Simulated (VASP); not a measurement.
# Cu3Rh (I4/mmm) in VASP: a series of runs

Runs on Cu3Rh. Level: r2SCAN. Tasks: single point.

Everything below comes from runs of VASP 6.6.1. Logs are shortened: lines on timing, memory, paths and dates and some standing lists are left out, and cuts for length are marked.

### Step 1. The cell of the first run

It takes space group I4/mmm (No. 139, tetragonal). Conventional cell: a = 3.675 Å, b = 3.675 Å, c = 7.201 Å, α = 90.00°, β = 90.00°, γ = 90.00°. Within 3.4 Å of Cu (site symmetry -4m2) lie 8 Cu at 2.57 to 2.60 Å and 4 Rh at 2.57 Å. Cu (site symmetry 4/mmm) has 8 Cu at 2.57 Å and 4 Rh at 2.60 Å within 3.4 Å. Within 3.4 Å of Rh (site symmetry 4/mmm) lie 12 Cu at 2.57 to 2.60 Å.

### Step 2. Single point, r2SCAN

POSCAR

```
Cu3Rh
1.0
   -1.8373870000      1.8373870000      3.6006280000
    1.8373870000     -1.8373870000      3.6006280000
    1.8373870000      1.8373870000     -3.6006280000
Cu Rh
3 1
Direct
    0.7500000000      0.2500000000      0.5000000000
    0.2500000000      0.7500000000      0.5000000000
    0.5000000000      0.5000000000      0.0000000000
    0.0000000000      0.0000000000      0.0000000000
```

INCAR.step1

```
PREC = Accurate
ENCUT = 520
ISMEAR = 0
SIGMA = 0.15
LREAL = False
LASPH = True
NELM = 60
NBANDS = 32
GGA = PE
ALGO = Normal
EDIFF = 1E-4
LWAVE = True
LCHARG = False
```

INCAR.step2

```
PREC = Accurate
ENCUT = 520
EDIFF = 1E-7
ISMEAR = 0
SIGMA = 0.15
LREAL = False
LASPH = True
NELM = 60
ALGO = Normal
ISIF = 2
LWAVE = False
LCHARG = False
METAGGA = R2SCAN
LMIXTAU = True
NBANDS = 32
ISTART = 1
```

KPOINTS

```
Automatic mesh
0
Gamma
  10 10 10
```

Potentials or basis: VASP PAW PBE potentials, release 64 (Cu, Rh_pv).

Started as:

```bash
> cat potpaw_PBE.64/Cu/POTCAR potpaw_PBE.64/Rh_pv/POTCAR > POTCAR
> cp INCAR.step1 INCAR
> mpirun -np 1 vasp_std > vasp.out
> cp INCAR.step2 INCAR
> mpirun -np 1 vasp_std > vasp.out
```

OUTCAR:

```text
PREC = Accurate
   ENCUT = 520
   EDIFF = 1E-7
   ISMEAR = 0
   LREAL = False
   LASPH = True
   NELM = 60
   ISIF = 2
   METAGGA = R2SCAN
   ISTART = 1

 ion  position               nearest neighbor table
   1  0.750  0.250  0.500-   3 2.57   4 2.57   3 2.57   4 2.57   3 2.57   4 2.57   3 2.57   4 2.57
                             2 2.60   2 2.60   2 2.60   2 2.60
   2  0.250  0.750  0.500-   4 2.57   3 2.57   3 2.57   4 2.57   3 2.57   4 2.57   4 2.57   3 2.57
                             1 2.60   1 2.60   1 2.60   1 2.60
   3  0.500  0.500  0.000-   2 2.57   1 2.57   1 2.57   2 2.57   1 2.57   2 2.57   2 2.57   1 2.57
                             4 2.60   4 2.60   4 2.60   4 2.60
   4  0.000  0.000  0.000-   1 2.57   2 2.57   1 2.57   2 2.57   1 2.57   2 2.57   1 2.57   2 2.57
                             3 2.60   3 2.60   3 2.60   3 2.60

  LATTYP: Found a body centered tetragonal cell.
 ALAT       =     3.6747740000
 C/A-ratio  =     1.9596459537

  Lattice vectors:

 A1 = (  -1.8373870000,   1.8373870000,   3.6006280000)
 A2 = (   1.8373870000,  -1.8373870000,   3.6006280000)
 A3 = (   1.8373870000,   1.8373870000,  -3.6006280000)

Analysis of symmetry for initial positions (statically):
=====================================================================
 Subroutine PRICEL returns:
 Original cell was already a primitive cell.

 Routine SETGRP: Setting up the symmetry group for a
 body centered tetragonal supercell.

 Subroutine GETGRP returns: Found 16 space group operations
 (whereof 16 operations were pure point group operations)
 out of a pool of 16 trial point group operations.

The static configuration has the point symmetry D_4h.

Analysis of symmetry for dynamics (positions and initial velocities):
=====================================================================
 Subroutine PRICEL returns:
 Original cell was already a primitive cell.

 Routine SETGRP: Setting up the symmetry group for a
 body centered tetragonal supercell.

 Subroutine GETGRP returns: Found 16 space group operations
 (whereof 16 operations were pure point group operations)
 out of a pool of 16 trial point group operations.

The dynamic configuration has the point symmetry D_4h.

 Subroutine INISYM returns: Found 16 space group operations
 (whereof 16 operations are pure point group operations),
 and found     1 'primitive' translations

----------------------------------------------------------------------------------------

[... 92 lines left out ...]
   LSORBIT =      F    spin-orbit coupling
   LASPH  =      T    aspherical Exc in radial PAW
   ENCUT  =  520.0 eV  38.22 Ry    6.18 a.u.   8.26  8.26  8.26*2*pi/ulx,y,z
   NELM   =     60;   NELMIN=  2; NELMDL=  0     # of ELM steps
   EDIFF  = 0.1E-06   stopping-criterion for ELM
   LREAL  =      F    real-space projection
   EDIFFG = 0.1E-05   stopping-criterion for IOM
   NSW    =      0    number of steps for IOM
   IBRION =     -1    ionic relax: 0-MD 1-quasi-New 2-CG
   NFREE  =      0    steps in history (QN), initial steepest desc. (CG)
   ISIF   =      2    stress and relaxation
   ISYM   =      2    0-nonsym 1-usesym 2-fastsym
   POTIM  = 0.5000    time-step for ionic-motion
   TEBEG  =    0.0;   TEEND  =   0.0 temperature during run
   PSTRESS=    0.0 pullay stress
   NELECT =      48.0000    total number of electrons
   NUPDOWN=      -1.0000    fix difference up-down
   EMIN   =  10.00;   EMAX   =-10.00  energy-range for DOS
   EFERMI =   0.00;   METHOD = LEGACY
   ISMEAR =     0;   SIGMA  =   0.15  broadening in eV -4-tet -1-fermi 0-gaus
   EFERMI_NEDOS =   21; number of points for ismear=-14 and -15
   IALGO  =     38    algorithm
   IMIX   =      4    mixing-type and parameters
     AMIX     =   0.40;   BMIX     =  1.00
     AMIX_MAG =   1.60;   BMIX_MAG =  1.00
  volume/ion in A,a.u.               =      12.16        82.03
  Fermi-wavevector in a.u.,A,eV,Ry     =   1.630079  3.080403 36.152837  2.657159
  Thomas-Fermi vector in A             =   2.722440
   LORBIT       =      0    0 simple, 1 ext, 2 COOP (PROOUT), +10 PAW based schemes
   METAGGA = R2SCAN    functional components
   LHFCALC =     F    Hartree Fock is set to
   AEXX    =    0.0000 exact exchange contribution
   IVDW    =     0    specifies the selected vdW correction
   LEPSILON=     F    determine dielectric tensor
   LRPA    =     F    only Hartree local field effects (RPA)
 non-spin polarized calculation
 Gauss-broadening in eV      SIGMA  =   0.15
  energy-cutoff  :      520.00
  volume of cell :       48.62
 maximum number of plane-waves:      1334
 NGX is ok and might be reduce to    36
   NGX = 17   NGY = 17   NGZ = 17

 number of electron      47.9999982 magnetization

 Free energy of the ion-electron system (eV)
  ---------------------------------------------------
  ext. energy  EPLUGINS =         0.00000000
  ---------------------------------------------------
  free energy    TOTEN  =       -56.47266630 eV

  energy without entropy =      -56.44556408  energy(sigma->0) =      -56.45911519

 E-fermi :   8.3892     XC(G=0): -14.1838

 val. band max:        8.3785103362   @ k =   0.4000   0.4000   0.1000
 cond. band min:       8.3953852121   @ k =  -0.4000  -0.4000   0.3000
 fundamental gap:      0.0168748759
 Fermi energy:         8.3891803827

 k-point     1 :       0.0000    0.0000    0.0000
  band No.  band energies     occupation
      1     -38.7870      2.00000
      2     -38.7870      2.00000
      3     -38.6505      2.00000
      4      -0.5944      2.00000
      5       3.3223      2.00000
      6       3.8089      2.00000
[... 829 lines left out ...]
     31      19.2572      0.00000
     32      23.2350      0.00000

 [... further k-points ...]
[... 5 lines left out ...]
  --------------------------------------------------------------------------------------
  -------------------------------------------------------------------------------------
  Total        0.2494063      0.2494063      0.1160263      0.0000000      0.0000000      0.0000000
  in kB        8.2182341      8.2182341      3.8232057      0.0000000      0.0000000      0.0000000
  external PRESSURE =       6.7532246 kB  Pullay stress =       0.0000000 kB

 VOLUME and BASIS-vectors are now :
 -----------------------------------------------------------------------------
  energy-cutoff  :      520.00
  volume of cell :       48.62
      direct lattice vectors                 reciprocal lattice vectors
    -1.837387000  1.837387000  3.600628000     0.000000000  0.272125578  0.138864665
     1.837387000 -1.837387000  3.600628000     0.272125578  0.000000000  0.138864665
     1.837387000  1.837387000 -3.600628000     0.272125578  0.272125578  0.000000000

 POSITION                                       TOTAL-FORCE (eV/Angst)
 -----------------------------------------------------------------------------------
     -0.00000      1.83739      1.80031         0.000000     -0.000000     -0.000000
      1.83739     -0.00000      1.80031        -0.000000      0.000000      0.000000
      0.00000      0.00000      3.60063        -0.000000     -0.000000      0.000000
      0.00000      0.00000      0.00000        -0.000000     -0.000000      0.000000
 -----------------------------------------------------------------------------------
    total drift:                               -0.000000      0.000000      0.000000

  FREE ENERGIE OF THE ION-ELECTRON SYSTEM (eV)
  ---------------------------------------------------
  free  energy   TOTEN  =       -56.4726662992 eV

  energy  without entropy=      -56.4455640771  energy(sigma->0) =      -56.45911519
```

Wall time 10 min (1 thread of Intel Xeon Platinum 8488C (Sapphire Rapids), shared host); peak memory 0.31 GiB.

What came out:

* Free energy: -56.4727 eV
* Pressure: 0.7 GPa
* Band gap on the k mesh: zero (band 24 reaches 8.61 eV, above the bottom of band 25 at 8.33 eV)

Stress tensor (GPa, compression positive):
```
0.82 0.00 0.00
0.00 0.82 0.00
0.00 0.00 0.38
```

Levels at points of the mesh, in eV from the Fermi level:
| k point | band 21 | band 22 | band 23 | band 24 | band 25 | band 26 | band 27 | band 28 |
| --- | --- | --- | --- | --- | --- | --- | --- | --- |
| (0.00, 0.00, 0.00) | -0.76 | -0.58 | -0.58 | 0.22 | 2.68 | 7.54 | 7.54 | 8.22 |
| (0.50, 0.00, 0.00) | -1.49 | -1.32 | -0.78 | -0.33 | 0.18 | 3.39 | 5.10 | 8.37 |
| (0.50, 0.50, 0.00) | -0.61 | -0.40 | -0.39 | -0.38 | -0.02 | 0.02 | 1.99 | 6.02 |
| (0.50, 0.50, 0.50) | -0.53 | -0.12 | -0.08 | -0.08 | 0.15 | 2.24 | 2.24 | 9.12 |

Caveat: the PAW data sets were made with another functional, which shifts forces and pressure a little.

### Step 3. Single point, r2SCAN

POSCAR is that of step 2.

INCAR.step1

```
SYSTEM = Cu3Rh
PREC = Accurate ; ENCUT = 520
ISMEAR = 0 ; SIGMA = 0.15
LREAL = .False. ; LASPH = .True.
NELM = 60 ; NBANDS = 32
GGA = PE ; ALGO = Normal
EDIFF = 1E-4 ; LWAVE = .True.
LCHARG = .False.
```

INCAR.step2

```
SYSTEM = Cu3Rh
PREC = Accurate ; ENCUT = 520
EDIFF = 1E-6 ; ISMEAR = 0
SIGMA = 0.15 ; LREAL = .False.
LASPH = .True. ; NELM = 60
ALGO = Normal ; ISIF = 2
LWAVE = .False. ; LCHARG = .True.
METAGGA = R2SCAN ; LMIXTAU = .True.
LELF = .True. ; LVHAR = .True.
NBANDS = 32 ; ISTART = 1
```

KPOINTS

```
Automatic mesh
0
Gamma
  10 10 10
  0 0 0
```

Potentials or basis: VASP PAW PBE potentials, release 64 (Cu, Rh_pv).

Started as:

```bash
> cat potpaw_PBE.64/Cu/POTCAR potpaw_PBE.64/Rh_pv/POTCAR > POTCAR
> cp INCAR.step1 INCAR
> mpirun -np 1 vasp_std > vasp.out
> cp INCAR.step2 INCAR
> mpirun -np 1 vasp_std > vasp.out
```

It took 7.6 min on 1 thread of Intel Xeon Platinum 8488C (Sapphire Rapids), shared host; peak memory 0.3 GiB.

It converged, with:

```
Free energy            : -56.4727 eV
Pressure               : 0.7 GPa
Band gap on the k mesh : zero (band 24 reaches 8.61 eV, above the bottom of band 25 at 8.33 eV)
```

Stress tensor (GPa, compression positive):
```
0.82 0.00 0.00
0.00 0.82 0.00
0.00 0.00 0.38
```

Levels at points of the mesh, in eV from the Fermi level:
```tsv
k point	band 20	band 21	band 22	band 23	band 24	band 25	band 26	band 27	band 28	band 29
(0.00, 0.00, 0.00)	-0.83	-0.76	-0.58	-0.58	0.22	2.68	7.54	7.54	8.22	8.22
(0.50, 0.00, 0.00)	-1.63	-1.49	-1.32	-0.78	-0.33	0.18	3.39	5.10	8.37	9.21
(0.50, 0.50, 0.00)	-0.94	-0.61	-0.40	-0.39	-0.38	-0.02	0.02	1.99	6.02	6.16
(0.50, 0.50, 0.50)	-1.40	-0.53	-0.12	-0.08	-0.08	0.15	2.24	2.24	9.12	9.38
```

Caveat: the PAW data sets were made with another functional, which shifts forces and pressure a little.
